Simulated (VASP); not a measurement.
# Cs3SbF6 (Fm-3m) in VASP: notebook, part 2 of 2

VASP 6.6.1. The steps go on from the part before.

### 3 Single point, PBEsol

Input file INCAR:

```
ALGO = Normal
EDIFF = 1E-6
ENCUT = 520
GGA = PS
ISIF = 2
ISMEAR = 0
LASPH = T
LCHARG = F
LREAL = F
LWAVE = F
NBANDS = 48
NELM = 80
PREC = Accurate
SIGMA = 0.05
```

Input file KPOINTS:

```
k-points
0
Gamma
  4 4 4
```

Input file POSCAR:

```
Cs3SbF6
1.0
    0.0000000000      4.9655619255      4.9655619255
    4.9655619255      0.0000000000      4.9655619255
    4.9655619255      4.9655619255      0.0000000000
Cs Sb F
3 1 6
Direct
    0.7500000000      0.7500000000      0.7500000000
    0.2500000000      0.2500000000      0.2500000000
    0.5000000000      0.5000000000      0.5000000000
    0.0000000000      0.0000000000      0.0000000000
    0.7793799788      0.2206200212      0.2206200212
    0.2206200212      0.2206200212      0.7793799788
    0.2206200212      0.7793799788      0.7793799788
    0.2206200212      0.7793799788      0.2206200212
    0.7793799788      0.2206200212      0.7793799788
    0.7793799788      0.7793799788      0.2206200212
```

Potentials or basis: VASP PAW PBE potentials, release 64 (Cs_sv, Sb, F).

On the command line:

```console
$ cat potpaw_PBE.64/Cs_sv/POTCAR potpaw_PBE.64/Sb/POTCAR potpaw_PBE.64/F/POTCAR > POTCAR
$ mpirun -np 1 vasp_std > vasp.out
```

OUTCAR:

```text
EDIFF = 1E-6
   ENCUT = 520
   GGA = PS
   ISIF = 2
   ISMEAR = 0
   LASPH = T
   LREAL = F
   NELM = 80
   PREC = Accurate

 ion  position               nearest neighbor table
   1  0.750  0.750  0.750-
   2  0.250  0.250  0.250-
   3  0.500  0.500  0.500-
   4  0.000  0.000  0.000-   5 2.19   6 2.19   7 2.19   8 2.19   9 2.19  10 2.19
   5  0.779  0.221  0.221-   4 2.19
   6  0.221  0.221  0.779-   4 2.19
   7  0.221  0.779  0.779-   4 2.19
   8  0.221  0.779  0.221-   4 2.19
   9  0.779  0.221  0.779-   4 2.19
  10  0.779  0.779  0.221-   4 2.19

  LATTYP: Found a face centered cubic cell.
 ALAT       =     9.9311238510

  Lattice vectors:

 A1 = (   0.0000000000,   4.9655619255,   4.9655619255)
 A2 = (   4.9655619255,   0.0000000000,   4.9655619255)
 A3 = (   4.9655619255,   4.9655619255,   0.0000000000)

Analysis of symmetry for initial positions (statically):
=====================================================================
 Subroutine PRICEL returns:
 Original cell was already a primitive cell.

 Routine SETGRP: Setting up the symmetry group for a
 face centered cubic supercell.

 Subroutine GETGRP returns: Found 48 space group operations
 (whereof 48 operations were pure point group operations)
 out of a pool of 48 trial point group operations.

The static configuration has the point symmetry O_h .

Analysis of symmetry for dynamics (positions and initial velocities):
=====================================================================
 Subroutine PRICEL returns:
 Original cell was already a primitive cell.

 Routine SETGRP: Setting up the symmetry group for a
 face centered cubic supercell.

 Subroutine GETGRP returns: Found 48 space group operations
 (whereof 48 operations were pure point group operations)
 out of a pool of 48 trial point group operations.

[... 124 lines left out ...]
   GGA     = PS    functional components
   LHFCALC =     F    Hartree Fock is set to
   AEXX    =    0.0000 exact exchange contribution
   IVDW    =     0    specifies the selected vdW correction
   LEPSILON=     F    determine dielectric tensor
   LRPA    =     F    only Hartree local field effects (RPA)
 non-spin polarized calculation
 Gauss-broadening in eV      SIGMA  =   0.05
  energy-cutoff  :      520.00
  volume of cell :      244.87
 maximum number of plane-waves:      6620
 NGX is ok and might be reduce to    54
   NGX = 27   NGY = 27   NGZ = 27

 number of electron      73.9999993 magnetization

 Free energy of the ion-electron system (eV)
  ---------------------------------------------------
  ext. energy  EPLUGINS =         0.00000000
  ---------------------------------------------------
  free energy    TOTEN  =       -44.96428828 eV

  energy without entropy =      -44.96428828  energy(sigma->0) =      -44.96428828

 E-fermi :   1.1719     XC(G=0):  -8.3192

 val. band max:        0.9272936792   @ k =   0.5000   0.0000   0.0000
 cond. band min:       4.5920101920   @ k =   0.2500   0.2500   0.0000
 fundamental gap:      3.6647165128
 Fermi energy:         1.1718747506

 k-point     1 :       0.0000    0.0000    0.0000
  band No.  band energies     occupation
      1     -21.4917      2.00000
      2     -21.1438      2.00000
      3     -21.1438      2.00000
      4     -21.1438      2.00000
      5     -20.9920      2.00000
      6     -20.9920      2.00000
[... 397 lines left out ...]
     47       7.1032      0.00000
     48       7.2431      0.00000

------------------------ aborting loop because EDIFF is reached ----------------------------------------

  FORCE on cell =-STRESS in cart. coord.  units (eV):
  Direction    XX          YY          ZZ          XY          YZ          ZX
  --------------------------------------------------------------------------------------
  -------------------------------------------------------------------------------------
  Total       -0.4698546     -0.4698546     -0.4698546      0.0000000      0.0000000     -0.0000000
  in kB       -3.0742478     -3.0742478     -3.0742478      0.0000000      0.0000000     -0.0000000
  external PRESSURE =      -3.0742478 kB  Pullay stress =       0.0000000 kB

 VOLUME and BASIS-vectors are now :
 -----------------------------------------------------------------------------
  energy-cutoff  :      520.00
  volume of cell :      244.87
      direct lattice vectors                 reciprocal lattice vectors
     0.000000000  4.965561926  4.965561926    -0.100693538  0.100693538  0.100693538
     4.965561926  0.000000000  4.965561926     0.100693538 -0.100693538  0.100693538
     4.965561926  4.965561926  0.000000000     0.100693538  0.100693538 -0.100693538

 POSITION                                       TOTAL-FORCE (eV/Angst)
 -----------------------------------------------------------------------------------
      7.44834      7.44834      7.44834        -0.000000      0.000000      0.000000
      2.48278      2.48278      2.48278        -0.000000      0.000000     -0.000000
      4.96556      4.96556      4.96556        -0.000000      0.000000     -0.000000
      0.00000      0.00000      0.00000        -0.000000      0.000000     -0.000000
      2.19100      4.96556      4.96556        -0.070539      0.000000      0.000000
      4.96556      4.96556      2.19100        -0.000000      0.000000     -0.070539
      7.74012      4.96556      4.96556         0.070539      0.000000      0.000000
      4.96556      2.19100      4.96556        -0.000000     -0.070539      0.000000
      4.96556      7.74012      4.96556        -0.000000      0.070539      0.000000
      4.96556      4.96556      7.74012        -0.000000      0.000000      0.070539
 -----------------------------------------------------------------------------------
    total drift:                                0.000000      0.000000      0.000000

  FREE ENERGIE OF THE ION-ELECTRON SYSTEM (eV)
  ---------------------------------------------------
  free  energy   TOTEN  =       -44.9642882770 eV

  energy  without entropy=      -44.9642882770  energy(sigma->0) =      -44.96428828
```

OSZICAR:

```text
N       E                     dE             d eps       ncg     rms          rms(c)
DAV:   1     0.573257794621E+03    0.57326E+03   -0.35094E+04   776   0.135E+03
DAV:   2    -0.272039427617E+01   -0.57598E+03   -0.56444E+03  1016   0.293E+02
DAV:   3    -0.499737394673E+02   -0.47253E+02   -0.47046E+02   896   0.945E+01
DAV:   4    -0.506691991769E+02   -0.69546E+00   -0.69451E+00   960   0.125E+01
DAV:   5    -0.506793222210E+02   -0.10123E-01   -0.10120E-01   920   0.151E+00    0.131E+01
DAV:   6    -0.449912242556E+02    0.56881E+01   -0.21203E+01   832   0.284E+01    0.536E+00
DAV:   7    -0.450606702741E+02   -0.69446E-01   -0.33400E+00   904   0.710E+00    0.306E+00
DAV:   8    -0.449746566634E+02    0.86014E-01   -0.27926E-01   920   0.306E+00    0.908E-01
DAV:   9    -0.449609057292E+02    0.13751E-01   -0.96087E-02  1008   0.151E+00    0.248E-01
DAV:  10    -0.449639847302E+02   -0.30790E-02   -0.16251E-02   984   0.545E-01    0.103E-01
DAV:  11    -0.449642491368E+02   -0.26441E-03   -0.11914E-03   920   0.144E-01    0.446E-02
DAV:  12    -0.449642693335E+02   -0.20197E-04   -0.13338E-04   952   0.612E-02    0.140E-02
DAV:  13    -0.449642875201E+02   -0.18187E-04   -0.53209E-05   920   0.310E-02    0.591E-03
DAV:  14    -0.449642882770E+02   -0.75689E-06   -0.45438E-06   904   0.103E-02
   1 F= -.44964288E+02 E0= -.44964288E+02  d E =-.715310E-13
```

stdout:

```text
POSCAR found type information on POSCAR CsSbF
 POSCAR found :  3 types and      10 ions
 scaLAPACK will be used
 -----------------------------------------------------------------------------
|                                                                             |
|                                                                             |
|     You enforced a specific xc type in the INCAR file but a different       |
|     I HOPE YOU KNOW WHAT YOU ARE DOING!                                     |
|                                                                             |
 -----------------------------------------------------------------------------

 LDA part: xc-table for (Slater+PW92), standard interpolation
 POSCAR, INCAR and KPOINTS ok, starting setup
 FFT: planning ... GRIDC
 FFT: planning ... GRID_SOFT
 FFT: planning ... GRID
 WAVECAR not read
 entering main loop
```

It took 1.8 min on 1 thread of Intel Xeon Platinum 8488C (Sapphire Rapids), shared host; peak memory 0.42 GiB.

What came out:

```yaml
Free_energy: -44.9643 eV
Pressure: -0.3 GPa
Largest_force: 0.071 eV/Å
Band_gap_on_the_k_mesh: 3.66 eV, indirect (least direct gap 3.88 eV)
```

Forces in eV/Å, atoms in the order of the input:
```
Cs   0.000  0.000  0.000
Cs   0.000  0.000  0.000
Cs   0.000  0.000  0.000
Sb   0.000  0.000  0.000
F   -0.071  0.000  0.000
F    0.000  0.000 -0.071
F    0.071  0.000  0.000
F    0.000 -0.071  0.000
F    0.000  0.071  0.000
F    0.000  0.000  0.071
```

Levels at points of the mesh, in eV from the valence-band top:
| k point | band 35 | band 36 | band 37 | band 38 | band 39 | band 40 |
| --- | --- | --- | --- | --- | --- | --- |
| (0.00, 0.00, 0.00) | -3.08 | -3.08 | -0.48 | 3.82 | 4.26 | 4.26 |
| (0.50, 0.00, 0.00) | -3.06 | -3.06 | 0.00 | 3.88 | 4.26 | 4.26 |
| (0.50, 0.50, 0.00) | -3.24 | -3.09 | -0.43 | 4.08 | 4.78 | 4.78 |

Caveat: the PAW data sets were made with another functional, which shifts forces and pressure a little; spin-orbit coupling is left out, which moves the levels of the heavy elements.
